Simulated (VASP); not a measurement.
# NbB2 (P6/mmm) in VASP: a series of runs

Runs on NbB2. Level: PBEsol. Tasks: single point, relaxation of cell and atoms.

Program: VASP 6.6.1. These are calculated values, not measurements. Logs are shortened: lines on timing, memory, paths and dates and some standing lists are left out, and cuts for length are marked.

### Step 1. The cell of the first run

Symmetry: P6/mmm, No. 191, hexagonal system. The conventional cell has a = 3.096 Å, b = 3.096 Å, c = 3.289 Å, α = 90.00°, β = 90.00°, γ = 120.00°. Nb (site symmetry 6/mmm) has 12 B at 2.43 Å and 8 Nb at 3.10 to 3.29 Å within 3.3 Å. B (site symmetry -6m2) has 3 B at 1.79 Å and 6 Nb at 2.43 Å within 2.5 Å.

### Step 2. Single point, PBEsol

Input file INCAR:

```
SYSTEM = NbB2
ALGO = Normal
EDIFF = 1E-7
ENCUT = 520
GGA = PS
ISIF = 2
ISMEAR = 0
LASPH = .True.
LCHARG = .False.
LREAL = .False.
LWAVE = .False.
NBANDS = 16
NELM = 80
PREC = Accurate
SIGMA = 0.1
```

Input file KPOINTS:

```
k-points
0
Gamma
  18 18 14
  0 0 0
```

Input file POSCAR:

```
NbB2
1.0
    3.0960337849      0.0000000000      0.0000000000
   -1.5480168924      2.6812439087      0.0000000000
    0.0000000000      0.0000000000      3.2885119701
Nb B
1 2
Direct
    0.0000000000      0.0000000000      0.0000000000
    0.3333333333      0.6666666667      0.5000000000
    0.6666666667      0.3333333333      0.5000000000
```

Potentials or basis: VASP PAW PBE potentials, release 64 (Nb_sv, B).

Launch:

```
> cat potpaw_PBE.64/Nb_sv/POTCAR potpaw_PBE.64/B/POTCAR > POTCAR
> mpirun -np 1 vasp_std > vasp.out
```

OUTCAR:

```text
SYSTEM = NbB2
   EDIFF = 1E-7
   ENCUT = 520
   GGA = PS
   ISIF = 2
   ISMEAR = 0
   LASPH = .True.
   LREAL = .False.
   NELM = 80
   PREC = Accurate

 ion  position               nearest neighbor table
   1  0.000  0.000  0.000-   2 2.43   3 2.43   2 2.43   3 2.43   2 2.43   2 2.43   3 2.43   3 2.43
                             3 2.43   3 2.43   2 2.43   2 2.43
   2  0.333  0.667  0.500-   3 1.79   3 1.79   3 1.79   1 2.43   1 2.43   1 2.43   1 2.43   1 2.43
                             1 2.43
   3  0.667  0.333  0.500-   2 1.79   2 1.79   2 1.79   1 2.43   1 2.43   1 2.43   1 2.43   1 2.43
                             1 2.43

  LATTYP: Found a hexagonal cell.
 ALAT       =     3.0960337849
 C/A-ratio  =     1.0621692780

  Lattice vectors:

 A1 = (   3.0960337849,   0.0000000000,   0.0000000000)
 A2 = (  -1.5480168924,   2.6812439087,   0.0000000000)
 A3 = (   0.0000000000,   0.0000000000,   3.2885119701)

Analysis of symmetry for initial positions (statically):
=====================================================================
 Subroutine PRICEL returns:
 Original cell was already a primitive cell.

 Routine SETGRP: Setting up the symmetry group for a
 hexagonal supercell.

 Subroutine GETGRP returns: Found 24 space group operations
 (whereof 24 operations were pure point group operations)
 out of a pool of 24 trial point group operations.

The static configuration has the point symmetry D_6h.

Analysis of symmetry for dynamics (positions and initial velocities):
=====================================================================
 Subroutine PRICEL returns:
 Original cell was already a primitive cell.

 Routine SETGRP: Setting up the symmetry group for a
 hexagonal supercell.

 Subroutine GETGRP returns: Found 24 space group operations
 (whereof 24 operations were pure point group operations)
 out of a pool of 24 trial point group operations.

The dynamic configuration has the point symmetry D_6h.

 Subroutine INISYM returns: Found 24 space group operations
 (whereof 24 operations are pure point group operations),
 and found     1 'primitive' translations

----------------------------------------------------------------------------------------

                                     Primitive cell

  volume of cell :      27.2987

  direct lattice vectors                    reciprocal lattice vectors
     3.096033785  0.000000000  0.000000000     0.322993891  0.186480610  0.000000000
    -1.548016892  2.681243909  0.000000000     0.000000000  0.372961220  0.000000000
     0.000000000  0.000000000  3.288511970     0.000000000  0.000000000  0.304088904

  length of vectors
     3.096033785  3.096033785  3.288511970     0.372961220  0.372961220  0.304088904

  position of ions in fractional coordinates (direct lattice)
     0.000000000  0.000000000  0.000000000
     0.333333333  0.666666667  0.500000000
     0.666666667  0.333333333  0.500000000

  ion indices of the primitive-cell ions
   primitive index   ion index
                 1           1
                 2           2
                 3           3

----------------------------------------------------------------------------------------

 KPOINTS: k-points

Automatic generation of k-mesh.
 Grid dimensions read from file:
 generate k-points for:   18   18   14

 Generating k-lattice:

  Cartesian coordinates                     Fractional coordinates (reciprocal lattice)
     0.017944105  0.010360034  0.000000000     0.055555556  0.000000000  0.000000000
     0.000000000  0.020720068  0.000000000     0.000000000  0.055555556  0.000000000
     0.000000000  0.000000000  0.021720636     0.000000000  0.000000000  0.071428571

  Length of vectors
     0.020720068  0.020720068  0.021720636

  Shift w.r.t. Gamma in fractional coordinates (k-lattice)
     0.000000000  0.000000000  0.000000000

 Subroutine IBZKPT returns following result:
 ===========================================

 Found    296 irreducible k-points:

 Following reciprocal coordinates:
            Coordinates               Weight
  0.000000  0.000000  0.000000      1.000000
  0.055556 -0.000000  0.000000      6.000000
  0.111111 -0.000000  0.000000      6.000000
  0.166667  0.000000  0.000000      6.000000
  0.222222 -0.000000  0.000000      6.000000
  0.277778 -0.000000  0.000000      6.000000
[... 16 lines left out ...]
  0.333333  0.111111  0.000000     12.000000
  0.388889  0.111111  0.000000     12.000000
 [... further k-points ...]
   k-points           NKPTS =    296   k-points in BZ     NKDIM =    296   number of bands    NBANDS=     16
   number of dos      NEDOS =    301   number of ions     NIONS =      3
   total plane-waves  NPLWV =  13824
   dimension x,y,z NGX =    24 NGY =   24 NGZ =   24
   dimension x,y,z NGXF=    48 NGYF=   48 NGZF=   48
   ions per type =               1   2
   NGX,Y,Z   is equivalent  to a cutoff of  12.89, 12.89, 12.13 a.u.
   NGXF,Y,Z  is equivalent  to a cutoff of  25.77, 25.77, 24.27 a.u.
 SYSTEM =  NbB2
   PREC   = accura    normal or accurate (medium, high low for compatibility)
   ISTART =      0    job   : 0-new  1-cont  2-samecut
   ICHARG =      2    charge: 1-file 2-atom 10-const
   ISPIN  =      1    spin polarized calculation?
   LNONCOLLINEAR =      F non collinear calculations
   LSORBIT =      F    spin-orbit coupling
   LASPH  =      T    aspherical Exc in radial PAW
   ENCUT  =  520.0 eV  38.22 Ry    6.18 a.u.   5.76  5.76  6.11*2*pi/ulx,y,z
   NELM   =     80;   NELMIN=  2; NELMDL= -5     # of ELM steps
   EDIFF  = 0.1E-06   stopping-criterion for ELM
   LREAL  =      F    real-space projection
   EDIFFG = 0.1E-05   stopping-criterion for IOM
   NSW    =      0    number of steps for IOM
   IBRION =     -1    ionic relax: 0-MD 1-quasi-New 2-CG
   NFREE  =      0    steps in history (QN), initial steepest desc. (CG)
   ISIF   =      2    stress and relaxation
   ISYM   =      2    0-nonsym 1-usesym 2-fastsym
   POTIM  = 0.5000    time-step for ionic-motion
   TEBEG  =    0.0;   TEEND  =   0.0 temperature during run
   PSTRESS=    0.0 pullay stress
   NELECT =      19.0000    total number of electrons
   NUPDOWN=      -1.0000    fix difference up-down
   EMIN   =  10.00;   EMAX   =-10.00  energy-range for DOS
   EFERMI =   0.00;   METHOD = LEGACY
   ISMEAR =     0;   SIGMA  =   0.10  broadening in eV -4-tet -1-fermi 0-gaus
   EFERMI_NEDOS =   21; number of points for ismear=-14 and -15
   IALGO  =     38    algorithm
   IMIX   =      4    mixing-type and parameters
     AMIX     =   0.40;   BMIX     =  1.00
     AMIX_MAG =   1.60;   BMIX_MAG =  1.00
  volume/ion in A,a.u.               =       9.10        61.41
  Fermi-wavevector in a.u.,A,eV,Ry     =   1.450816  2.741644 28.638439  2.104866
  Thomas-Fermi vector in A             =   2.568384
   LORBIT       =      0    0 simple, 1 ext, 2 COOP (PROOUT), +10 PAW based schemes
   GGA     = PS    functional components
   LHFCALC =     F    Hartree Fock is set to
   AEXX    =    0.0000 exact exchange contribution
   IVDW    =     0    specifies the selected vdW correction
   LEPSILON=     F    determine dielectric tensor
   LRPA    =     F    only Hartree local field effects (RPA)
 non-spin polarized calculation
 Gauss-broadening in eV      SIGMA  =   0.10
  energy-cutoff  :      520.00
  volume of cell :       27.30
 maximum number of plane-waves:       752
 NGX is ok and might be reduce to    24
   NGX = 11   NGY = 11   NGZ = 13

 number of electron      19.0000000 magnetization

 Free energy of the ion-electron system (eV)
  ---------------------------------------------------
  ext. energy  EPLUGINS =         0.00000000
  ---------------------------------------------------
  free energy    TOTEN  =       -27.40644017 eV

  energy without entropy =      -27.40009732  energy(sigma->0) =      -27.40326874

 E-fermi :  12.6592     XC(G=0): -13.2381

 val. band max:       12.6583569019   @ k =   0.4444   0.1111   0.1429
 cond. band min:      12.6633154275   @ k =   0.4444   0.0556   0.0714
 fundamental gap:      0.0049585255
 Fermi energy:        12.6591580178

 k-point     1 :       0.0000    0.0000    0.0000
  band No.  band energies     occupation
      1     -43.0011      2.00000
      2     -19.2105      2.00000
      3     -18.7604      2.00000
      4     -18.7604      2.00000
      5      -1.7178      2.00000
      6       8.2214      2.00000
[... 8 lines left out ...]
     15      16.8905      0.00000
     16      16.9590      0.00000

 k-point     2 :       0.0556   -0.0000    0.0000
  band No.  band energies     occupation
      1     -42.9984      2.00000
      2     -19.2066      2.00000
      3     -18.7850      2.00000
      4     -18.7659      2.00000
      5      -1.6534      2.00000
      6       8.0565      2.00000
[... 8 lines left out ...]
     15      17.3274      0.00000
     16      17.4536      0.00000

 k-point     3 :       0.1111   -0.0000    0.0000
  band No.  band energies     occupation
      1     -42.9904      2.00000
      2     -19.1951      2.00000
      3     -18.8552      2.00000
      4     -18.7816      2.00000
      5      -1.4632      2.00000
      6       7.6114      2.00000
[... 8 lines left out ...]
     15      17.9361      0.00000
     16      18.4584      0.00000

 k-point     4 :       0.1667    0.0000    0.0000
  band No.  band energies     occupation
      1     -42.9783      2.00000
      2     -19.1775      2.00000
      3     -18.9612      2.00000
      4     -18.8057      2.00000
      5      -1.1564      2.00000
      6       6.9886      2.00000
[... 8 lines left out ...]
     15      18.9309      0.00000
     16      19.0217      0.00000

 k-point     5 :       0.2222   -0.0000    0.0000
  band No.  band energies     occupation
      1     -42.9633      2.00000
      2     -19.1558      2.00000
      3     -19.0889      2.00000
      4     -18.8350      2.00000
      5      -0.7460      2.00000
      6       6.2748      2.00000
[... 8 lines left out ...]
     15      18.8197      0.00000
     16      20.1641      0.00000

 k-point     6 :       0.2778   -0.0000    0.0000
  band No.  band energies     occupation
      1     -42.9473      2.00000
      2     -19.2222      2.00000
      3     -19.1326      2.00000
      4     -18.8660      2.00000
      5      -0.2472      2.00000
      6       5.5218      2.00000
[... 8 lines left out ...]
     15      19.1439      0.00000
     16      21.5189      0.00000
[... 267 lines left out ...]
 k-point    21 :       0.2222    0.1111    0.0000
  band No.  band energies     occupation
      1     -42.9423      2.00000
      2     -19.2355      2.00000
      3     -19.1254      2.00000
      4     -18.9042      2.00000
      5      -0.0779      2.00000
      6       5.5060      2.00000
[... 8 lines left out ...]
     15      19.2403      0.00000
     16      21.1561      0.00000

 k-point    22 :       0.2778    0.1111    0.0000
  band No.  band energies     occupation
      1     -42.9281      2.00000
      2     -19.3414      2.00000
      3     -19.1048      2.00000
      4     -18.9414      2.00000
      5       0.4914      2.00000
      6       4.8097      2.00000
[... 8 lines left out ...]
     15      19.4851      0.00000
     16      21.8713      0.00000

 k-point    23 :       0.3333    0.1111    0.0000
  band No.  band energies     occupation
      1     -42.9165      2.00000
      2     -19.4264      2.00000
      3     -19.0880      2.00000
      4     -18.9717      2.00000
      5       1.1183      2.00000
      6       4.0892      2.00000
[... 8 lines left out ...]
     15      20.3459      0.00000
     16      21.4372      0.00000

 k-point    24 :       0.3889    0.1111    0.0000
  band No.  band energies     occupation
      1     -42.9089      2.00000
      2     -19.4813      2.00000
      3     -19.0770      2.00000
      4     -18.9914      2.00000
      5       1.7736      2.00000
      6       3.3760      2.00000
[... 8 lines left out ...]
     15      20.8942      0.00000
     16      21.0584      0.00000

 [... further k-points ...]

------------------------ aborting loop because EDIFF is reached ----------------------------------------

  FORCE on cell =-STRESS in cart. coord.  units (eV):
  Direction    XX          YY          ZZ          XY          YZ          ZX
  --------------------------------------------------------------------------------------
  -------------------------------------------------------------------------------------
  Total       -0.0210044     -0.0210044     -0.0652794     -0.0000000     -0.0000000      0.0000000
  in kB       -1.2327642     -1.2327642     -3.8312902     -0.0000000     -0.0000000      0.0000000
  external PRESSURE =      -2.0989395 kB  Pullay stress =       0.0000000 kB

 VOLUME and BASIS-vectors are now :
 -----------------------------------------------------------------------------
  energy-cutoff  :      520.00
  volume of cell :       27.30
      direct lattice vectors                 reciprocal lattice vectors
     3.096033785  0.000000000  0.000000000     0.322993891  0.186480610  0.000000000
    -1.548016892  2.681243909  0.000000000     0.000000000  0.372961220  0.000000000
     0.000000000  0.000000000  3.288511970     0.000000000  0.000000000  0.304088904

 POSITION                                       TOTAL-FORCE (eV/Angst)
 -----------------------------------------------------------------------------------
      0.00000      0.00000      0.00000        -0.000000      0.000000      0.000000
     -0.00000      1.78750      1.64426        -0.000000      0.000000      0.000000
      1.54802      0.89375      1.64426         0.000000      0.000000      0.000000
 -----------------------------------------------------------------------------------
    total drift:                               -0.000000      0.000000      0.000000

  FREE ENERGIE OF THE ION-ELECTRON SYSTEM (eV)
  ---------------------------------------------------
  free  energy   TOTEN  =       -27.4064401693 eV

  energy  without entropy=      -27.4000973175  energy(sigma->0) =      -27.40326874
```

It took 2 min on 1 thread of Intel Xeon 8259CL, shared host; peak memory 0.24 GiB.

Results:

```
Free energy            : -27.4064 eV
Pressure               : -0.2 GPa
Band gap on the k mesh : zero (an odd number of electrons rules out a gap without spin polarisation)
```

Caveat: the PAW data sets were made with another functional, which shifts forces and pressure a little.

### Step 3. Relaxation of cell and atoms, PBEsol

This run uses another cell than the first one, of 9.28 Å³/atom.

Input file INCAR:

```
ALGO = Normal ; EDIFF = 1E-6
EDIFFG = -0.005 ; ENCUT = 600
GGA = PS ; IBRION = 2
ISIF = 3 ; ISMEAR = 0
LASPH = T ; LCHARG = F
LREAL = F ; LWAVE = F
NELM = 60 ; NSW = 70
PREC = Accurate ; SIGMA = 0.1
```

Input file KPOINTS:

```
k-points
0
Gamma
  18 18 14
```

Input file POSCAR:

```
NbB2
1.0
    3.1089068794      0.0000000000      0.0000000000
   -1.5544534397      2.6923923355      0.0000000000
    0.0000000000      0.0000000000      3.3272257595
Nb B
1 2
Direct
    0.0000000000      0.0000000000      0.0000000000
    0.3333333333      0.6666666667      0.5000000000
    0.6666666667      0.3333333333      0.5000000000
```

Potentials or basis: VASP PAW PBE potentials, release 64 (Nb_sv, B).

Launch:

```
> cat potpaw_PBE.64/Nb_sv/POTCAR potpaw_PBE.64/B/POTCAR > POTCAR
> mpirun -np 1 vasp_std > vasp.out
```

Run time: 18 min. Hardware: 1 thread of Intel Xeon 8259CL, shared host; peak memory 0.29 GiB.

The run converged. Its results:

* Free energy: -27.4088 eV
* Relaxed volume: 9.09 Å³/atom
* Relaxed cell: a = 3.096 Å, b = 3.096 Å, c = 3.286 Å, α = 90.00°, β = 90.00°, γ = 120.00°
* Space group after relaxing (to 0.1 Å): P6/mmm (No. 191)
* Energy gained by relaxing: 3.9 meV/atom
* Ionic steps: 12
* Pressure after relaxing: 0.0 GPa
* Band gap on the k mesh: zero (an odd number of electrons rules out a gap without spin polarisation)

The path:
```tsv
step	energy change (eV)	largest force (eV/Å)	pressure (GPa)	volume (Å³)
1	0.0000	0.0000	-5.86	27.85
2	0.0106	0.0000	9.28	26.50
3	-0.0110	0.0000	0.09	27.28
4	-0.0110	0.0000	0.18	27.27
5	-0.0116	0.0000	0.13	27.27
6	-0.0116	0.0000	0.08	27.27
7	-0.0116	0.0000	0.11	27.27
8	-0.0116	0.0000	0.11	27.27
9	-0.0116	0.0000	0.13	27.27
10	-0.0116	0.0000	0.10	27.27
11	-0.0116	0.0000	-0.06	27.29
12	-0.0116	0.0000	-0.01	27.27
```

Final structure:
```
Nb B
1.0
     3.09594    0.00000    0.00000
    -1.54797    2.68117    0.00000
     0.00000    0.00000    3.28585
Nb B
1 2
Cartesian
  0.0000 0.0000 0.0000
  0.0000 1.7874 1.6429
  1.5480 0.8937 1.6429
```

Levels at points of the mesh, in eV from the Fermi level:
```
           k point  band 6  band 7  band 8  band 9  band 10  band 11  band 12  band 13
(0.00, 0.00, 0.00)   -4.45   -4.45   -4.38   -3.12     1.25     1.25     3.23     3.23
(0.50, 0.00, 0.00)   -9.84   -5.25   -4.57   -4.31     0.32     1.75     2.54     3.18
(0.00, 0.00, 0.50)   -8.71   -2.04   -2.04   -1.90    -1.90    -1.23    -1.23     0.76
(0.50, 0.00, 0.50)   -8.20   -6.38   -5.92   -3.46     2.24     2.94     3.54     5.15
```

Caveat: the PAW data sets were made with another functional, which shifts forces and pressure a little.
